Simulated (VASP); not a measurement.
# MoRh (Pmma) in VASP: further runs

The runs below take MoRh through single point, with PBEsol, LDA, r2SCAN.

Everything below comes from runs of VASP 6.6.1. Logs are shortened: lines on timing, memory, paths and dates and some standing lists are left out, and cuts for length are marked.

### 1 The cell of the first run

It takes space group Pmma (No. 51, orthorhombic). The conventional cell has a = 4.416 Å, b = 2.735 Å, c = 4.813 Å, α = 90.00°, β = 90.00°, γ = 90.00°. Rh (site symmetry mm2) has 8 Mo at 2.70 to 2.78 Å and 4 Rh at 2.73 to 2.77 Å within 3.6 Å. Mo (site symmetry mm2) has 8 Rh at 2.70 to 2.78 Å and 4 Mo at 2.73 to 2.75 Å within 3.6 Å.

### 2 Single point, PBEsol

Input file INCAR:

```
SYSTEM = MoRh
PREC = Accurate
ENCUT = 500
EDIFF = 1E-6
ISMEAR = -1
SIGMA = 0.05
LREAL = .False.
LASPH = .True.
NELM = 120
ALGO = Normal
ISIF = 2
LWAVE = .False.
LCHARG = .False.
GGA = PS
NBANDS = 37
GGA_COMPAT = .False.
```

Input file KPOINTS:

```
regular mesh
0
Gamma
  6 10 6
  0 0 0
```

Input file POSCAR:

```
MoRh
1.0
    4.4157910200      0.0000000000      0.0000000000
    0.0000000000      2.7349140700      0.0000000000
    0.0000000000      0.0000000000      4.8131627000
Rh Mo
2 2
Direct
    0.2500000000      0.5000000000      0.3266158300
    0.7500000000      0.5000000000      0.6733841700
    0.2500000000      0.0000000000      0.8291260300
    0.7500000000      0.0000000000      0.1708739700
```

Potentials or basis: VASP PAW PBE potentials, release 64 (Rh_pv, Mo_sv).

The run is started by

```
cat potpaw_PBE.64/Rh_pv/POTCAR potpaw_PBE.64/Mo_sv/POTCAR > POTCAR
mpirun -np 1 vasp_std > vasp.out
```

OUTCAR:

```text
SYSTEM = MoRh
   PREC = Accurate
   ENCUT = 500
   EDIFF = 1E-6
   ISMEAR = -1
   LREAL = .False.
   LASPH = .True.
   NELM = 120
   ISIF = 2
   GGA = PS

 ion  position               nearest neighbor table
   1  0.250  0.500  0.327-   4 2.70   4 2.70   4 2.70   4 2.70   3 2.76   3 2.76   2 2.77   2 2.77
                             3 2.78   3 2.78
   2  0.750  0.500  0.673-   3 2.70   3 2.70   3 2.70   3 2.70   4 2.76   4 2.76   1 2.77   1 2.77
                             4 2.78   4 2.78
   3  0.250  0.000  0.829-   2 2.70   2 2.70   2 2.70   2 2.70   4 2.75   4 2.75   1 2.76   1 2.76
                             1 2.78   1 2.78
   4  0.750  0.000  0.171-   1 2.70   1 2.70   1 2.70   1 2.70   3 2.75   3 2.75   2 2.76   2 2.76
                             2 2.78   2 2.78

  LATTYP: Found a simple orthorhombic cell.
 ALAT       =     2.7349140700
 B/A-ratio  =     1.6145995475
 C/A-ratio  =     1.7598954032

  Lattice vectors:

 A1 = (   0.0000000000,  -2.7349140700,   0.0000000000)
 A2 = (   4.4157910200,   0.0000000000,   0.0000000000)
 A3 = (   0.0000000000,   0.0000000000,   4.8131627000)

Analysis of symmetry for initial positions (statically):
=====================================================================
 Subroutine PRICEL returns:
 Original cell was already a primitive cell.

 Routine SETGRP: Setting up the symmetry group for a
 simple orthorhombic supercell.

 Subroutine GETGRP returns: Found  8 space group operations
 (whereof  4 operations were pure point group operations)
 out of a pool of  8 trial point group operations.

The static configuration has the point symmetry C_2h.
 The point group associated with its full space group is D_2h.

Analysis of symmetry for dynamics (positions and initial velocities):
=====================================================================
 Subroutine PRICEL returns:
 Original cell was already a primitive cell.

 Routine SETGRP: Setting up the symmetry group for a
 simple orthorhombic supercell.

 Subroutine GETGRP returns: Found  8 space group operations
 (whereof  4 operations were pure point group operations)
 out of a pool of  8 trial point group operations.

The dynamic configuration has the point symmetry C_2h.
 The point group associated with its full space group is D_2h.

 Subroutine INISYM returns: Found  8 space group operations
 (whereof  4 operations are pure point group operations),
 and found     1 'primitive' translations

----------------------------------------------------------------------------------------

                                     Primitive cell

  volume of cell :      58.1276

  direct lattice vectors                    reciprocal lattice vectors
     4.415791020  0.000000000  0.000000000     0.226459992  0.000000000  0.000000000
     0.000000000  2.734914070  0.000000000     0.000000000  0.365642201  0.000000000
     0.000000000  0.000000000  4.813162700     0.000000000  0.000000000  0.207763598

  length of vectors
     4.415791020  2.734914070  4.813162700     0.226459992  0.365642201  0.207763598

  position of ions in fractional coordinates (direct lattice)
     0.250000000  0.500000000  0.326615830
     0.750000000  0.500000000  0.673384170
     0.250000000  0.000000000  0.829126030
     0.750000000  0.000000000  0.170873970

  ion indices of the primitive-cell ions
   primitive index   ion index
                 1           1
                 2           2
                 3           3
                 4           4

----------------------------------------------------------------------------------------

 KPOINTS: regular mesh

Automatic generation of k-mesh.
 Grid dimensions read from file:
 generate k-points for:    6   10    6

 Generating k-lattice:

  Cartesian coordinates                     Fractional coordinates (reciprocal lattice)
     0.037743332  0.000000000  0.000000000     0.166666667  0.000000000  0.000000000
     0.000000000  0.036564220  0.000000000     0.000000000  0.100000000  0.000000000
     0.000000000  0.000000000  0.034627266     0.000000000  0.000000000  0.166666667

  Length of vectors
     0.037743332  0.036564220  0.034627266

  Shift w.r.t. Gamma in fractional coordinates (k-lattice)
     0.000000000  0.000000000  0.000000000

 Subroutine IBZKPT returns following result:
 ===========================================

 Found     96 irreducible k-points:

 Following reciprocal coordinates:
            Coordinates               Weight
  0.000000  0.000000  0.000000      1.000000
  0.166667  0.000000  0.000000      2.000000
  0.333333  0.000000  0.000000      2.000000
  0.500000  0.000000  0.000000      1.000000
  0.000000  0.100000  0.000000      2.000000
  0.166667  0.100000  0.000000      4.000000
[... 16 lines left out ...]
  0.333333  0.500000  0.000000      2.000000
  0.500000  0.500000  0.000000      1.000000
 [... further k-points ...]
   k-points           NKPTS =     96   k-points in BZ     NKDIM =     96   number of bands    NBANDS=     37
   number of dos      NEDOS =    301   number of ions     NIONS =      4
   total plane-waves  NPLWV =  23040
   dimension x,y,z NGX =    32 NGY =   20 NGZ =   36
   dimension x,y,z NGXF=    64 NGYF=   40 NGZF=   72
   ions per type =               2   2
   NGX,Y,Z   is equivalent  to a cutoff of  12.05, 12.16, 12.43 a.u.
   NGXF,Y,Z  is equivalent  to a cutoff of  24.09, 24.31, 24.87 a.u.
 SYSTEM =  MoRh
   PREC   = accura    normal or accurate (medium, high low for compatibility)
   ISTART =      0    job   : 0-new  1-cont  2-samecut
   ICHARG =      2    charge: 1-file 2-atom 10-const
   ISPIN  =      1    spin polarized calculation?
   LNONCOLLINEAR =      F non collinear calculations
   LSORBIT =      F    spin-orbit coupling
   LASPH  =      T    aspherical Exc in radial PAW
   ENCUT  =  500.0 eV  36.75 Ry    6.06 a.u.   8.05  4.99  8.78*2*pi/ulx,y,z
   NELM   =    120;   NELMIN=  2; NELMDL= -5     # of ELM steps
   EDIFF  = 0.1E-05   stopping-criterion for ELM
   LREAL  =      F    real-space projection
   EDIFFG = 0.1E-04   stopping-criterion for IOM
   NSW    =      0    number of steps for IOM
   IBRION =     -1    ionic relax: 0-MD 1-quasi-New 2-CG
   NFREE  =      0    steps in history (QN), initial steepest desc. (CG)
   ISIF   =      2    stress and relaxation
   ISYM   =      2    0-nonsym 1-usesym 2-fastsym
   POTIM  = 0.5000    time-step for ionic-motion
   TEBEG  =    0.0;   TEEND  =   0.0 temperature during run
   PSTRESS=    0.0 pullay stress
   NELECT =      58.0000    total number of electrons
   NUPDOWN=      -1.0000    fix difference up-down
   EMIN   =  10.00;   EMAX   =-10.00  energy-range for DOS
   EFERMI =   0.00;   METHOD = LEGACY
   ISMEAR =    -1;   SIGMA  =   0.05  broadening in eV -4-tet -1-fermi 0-gaus
   EFERMI_NEDOS =   21; number of points for ismear=-14 and -15
   IALGO  =     38    algorithm
   IMIX   =      4    mixing-type and parameters
     AMIX     =   0.40;   BMIX     =  1.00
     AMIX_MAG =   1.60;   BMIX_MAG =  1.00
  volume/ion in A,a.u.               =      14.53        98.07
  Fermi-wavevector in a.u.,A,eV,Ry     =   1.635899  3.091402 36.411459  2.676167
  Thomas-Fermi vector in A             =   2.727295
   LORBIT       =      0    0 simple, 1 ext, 2 COOP (PROOUT), +10 PAW based schemes
   GGA     = PS    functional components
   LHFCALC =     F    Hartree Fock is set to
   AEXX    =    0.0000 exact exchange contribution
   IVDW    =     0    specifies the selected vdW correction
   LEPSILON=     F    determine dielectric tensor
   LRPA    =     F    only Hartree local field effects (RPA)
 non-spin polarized calculation
  energy-cutoff  :      500.00
  volume of cell :       58.13
 maximum number of plane-waves:      1496
   NGX = 17   NGY =  9   NGZ = 17

 number of electron      57.9999999 magnetization

 Free energy of the ion-electron system (eV)
  ---------------------------------------------------
  ext. energy  EPLUGINS =         0.00000000
  ---------------------------------------------------
  free energy    TOTEN  =       -40.67328490 eV

  energy without entropy =      -40.63946425  energy(sigma->0) =      -40.65637457

 E-fermi :  12.0347     XC(G=0): -13.9117

 val. band max:       12.0323878242   @ k =   0.5000   0.1000   0.1667
 cond. band min:      12.0365134372   @ k =   0.1667   0.1000   0.3333
 fundamental gap:      0.0041256130
 Fermi energy:        12.0346789382

 k-point     1 :       0.0000    0.0000    0.0000
  band No.  band energies     occupation
      1     -48.7392      2.00000
      2     -48.6341      2.00000
      3     -34.5222      2.00000
      4     -34.4558      2.00000
      5     -34.3625      2.00000
      6     -34.3390      2.00000
[... 29 lines left out ...]
     36      15.4494      0.00000
     37      16.7170      0.00000

 k-point     2 :       0.1667    0.0000    0.0000
  band No.  band energies     occupation
      1     -48.7325      2.00000
      2     -48.6414      2.00000
      3     -34.5174      2.00000
      4     -34.4648      2.00000
      5     -34.3594      2.00000
      6     -34.3340      2.00000
[... 29 lines left out ...]
     36      15.2530      0.00000
     37      16.1754      0.00000

 k-point     3 :       0.3333    0.0000    0.0000
  band No.  band energies     occupation
      1     -48.7139      2.00000
      2     -48.6613      2.00000
      3     -34.5071      2.00000
      4     -34.4818      2.00000
      5     -34.3494      2.00000
      6     -34.3296      2.00000
[... 29 lines left out ...]
     36      15.1643      0.00000
     37      15.2650      0.00000

 k-point     4 :       0.5000    0.0000    0.0000
  band No.  band energies     occupation
      1     -48.6879      2.00000
      2     -48.6879      2.00000
      3     -34.4959      2.00000
      4     -34.4959      2.00000
      5     -34.3361      2.00000
      6     -34.3361      2.00000
[... 29 lines left out ...]
     36      15.1088      0.00000
     37      16.1213      0.00000
[... 683 lines left out ...]
      1     -48.6210      2.00000
      2     -48.5313      2.00000
      3     -34.5524      2.00000
      4     -34.5269      2.00000
      5     -34.4760      2.00000
      6     -34.4216      2.00000
[... 29 lines left out ...]
     36      18.3673      0.00000
     37      20.7366      0.00000

 k-point    23 :       0.3333    0.5000    0.0000
  band No.  band energies     occupation
      1     -48.6020      2.00000
      2     -48.5501      2.00000
      3     -34.5492      2.00000
      4     -34.5345      2.00000
      5     -34.4707      2.00000
      6     -34.4386      2.00000
[... 29 lines left out ...]
     36      18.5709      0.00000
     37      19.0953      0.00000

 k-point    24 :       0.5000    0.5000    0.0000
  band No.  band energies     occupation
      1     -48.5760      2.00000
      2     -48.5760      2.00000
      3     -34.5430      2.00000
      4     -34.5430      2.00000
      5     -34.4575      2.00000
      6     -34.4575      2.00000
[... 29 lines left out ...]
     36      17.3854      0.00000
     37      18.5739      0.00000

 [... further k-points ...]
[... 5 lines left out ...]
  --------------------------------------------------------------------------------------
  -------------------------------------------------------------------------------------
  Total       -2.0385410     -1.5014264     -2.0541271      0.0000000      0.0000000     -0.0000000
  in kB      -56.1884820    -41.3839441    -56.6180835      0.0000000      0.0000000     -0.0000000
  external PRESSURE =     -51.3968365 kB  Pullay stress =       0.0000000 kB

 VOLUME and BASIS-vectors are now :
 -----------------------------------------------------------------------------
  energy-cutoff  :      500.00
  volume of cell :       58.13
      direct lattice vectors                 reciprocal lattice vectors
     4.415791020  0.000000000  0.000000000     0.226459992  0.000000000  0.000000000
     0.000000000  2.734914070  0.000000000     0.000000000  0.365642201  0.000000000
     0.000000000  0.000000000  4.813162700     0.000000000  0.000000000  0.207763598

 POSITION                                       TOTAL-FORCE (eV/Angst)
 -----------------------------------------------------------------------------------
      1.10395      1.36746      1.57206        -0.000000     -0.000000     -0.064099
      3.31184      1.36746      3.24111         0.000000      0.000000      0.064099
      1.10395      0.00000      3.99072         0.000000      0.000000      0.018027
      3.31184      0.00000      0.82244        -0.000000      0.000000     -0.018027
 -----------------------------------------------------------------------------------
    total drift:                                0.000000     -0.000000      0.000000

  FREE ENERGIE OF THE ION-ELECTRON SYSTEM (eV)
  ---------------------------------------------------
  free  energy   TOTEN  =       -40.6732848980 eV

  energy  without entropy=      -40.6394642489  energy(sigma->0) =      -40.65637457
```

It took 3 min on 1 thread of Intel Xeon 8259CL, shared host; peak memory 0.27 GiB.

Results:

```
Free energy            : -40.6733 eV
Pressure               : -5.1 GPa
Largest force          : 0.064 eV/Å
Band gap on the k mesh : zero (bands 29 and 30 overlap by 2.57 eV)
```

Forces in eV/Å, atoms in the order of the input:
```
Rh   0.000  0.000 -0.064
Rh   0.000  0.000  0.064
Mo   0.000  0.000  0.018
Mo   0.000  0.000 -0.018
```

Caveat: the cell stands under tension; the PAW data sets were made with another functional, which shifts forces and pressure a little.

### 3 Single point, LDA

Input file INCAR:

```
SYSTEM = MoRh
ALGO     = Normal         ! electronic algorithm
EDIFF    = 1E-6           ! SCF threshold, eV
ENCUT    = 500            ! plane-wave cutoff, eV
GGA_COMPAT= .False.      
ISIF     = 2              ! what is computed and relaxed
ISMEAR   = -1             ! smearing method
LASPH    = .True.         ! aspherical terms in the spheres
LCHARG   = .True.         ! write CHGCAR
LELF     = .True.         ! ELF
LREAL    = .False.        ! projectors in reciprocal space
LVHAR    = .True.       
LWAVE    = .False.        ! write WAVECAR
NBANDS   = 37             ! bands
NELM     = 120            ! most SCF steps
PREC     = Accurate       ! precision mode
SIGMA    = 0.05           ! smearing width, eV
```

Input file KPOINTS:

```
k-points
0
Gamma
  6 10 6
  0 0 0
```

POSCAR is that of step 2.

Potentials or basis: VASP PAW LDA potentials, release 64 (Rh_pv, Mo_sv).

The run is started by

```
cat potpaw_LDA.64/Rh_pv/POTCAR potpaw_LDA.64/Mo_sv/POTCAR > POTCAR
mpirun -np 1 vasp_std > vasp.out
```

It took 2.9 min on 1 thread of Intel Xeon 8259CL, shared host; peak memory 0.26 GiB.

Results (log left out):

```
Free energy            : -42.4703 eV
Pressure               : -9.8 GPa
Largest force          : 0.068 eV/Å
Band gap on the k mesh : zero (bands 29 and 30 overlap by 2.58 eV)
```

Forces in eV/Å, atoms in the order of the input:
```
Rh   0.000  0.000 -0.068
Rh   0.000  0.000  0.068
Mo   0.000  0.000  0.013
Mo   0.000  0.000 -0.013
```

Stress tensor (GPa, compression positive):
```
-10.46   0.00   0.00
  0.00  -8.84   0.00
  0.00   0.00 -10.13
```

Levels at points of the mesh, in eV from the Fermi level:
| k point | band 27 | band 28 | band 29 | band 30 | band 31 | band 32 |
| --- | --- | --- | --- | --- | --- | --- |
| (0.00, 0.00, 0.00) | -1.24 | -0.85 | -0.78 | -0.39 | 1.51 | 2.12 |
| (0.50, 0.00, 0.00) | -1.02 | -1.02 | 0.72 | 0.72 | 1.37 | 1.37 |
| (0.00, 0.50, 0.00) | -0.96 | -0.80 | -0.46 | 0.71 | 1.49 | 1.98 |
| (0.50, 0.50, 0.00) | -1.34 | -1.34 | 0.07 | 0.07 | 1.33 | 1.33 |
| (0.00, 0.00, 0.50) | -1.32 | -1.01 | -0.95 | -0.90 | -0.41 | 0.94 |
| (0.50, 0.00, 0.50) | -1.33 | -1.33 | -1.01 | -1.01 | 1.29 | 1.29 |
| (0.00, 0.50, 0.50) | -0.91 | -0.27 | 1.29 | 1.50 | 1.54 | 3.14 |
| (0.50, 0.50, 0.50) | 0.51 | 0.51 | 1.57 | 1.57 | 1.69 | 1.69 |

Caveat: the cell stands under tension.

(Part 1 of 2 ends here.)
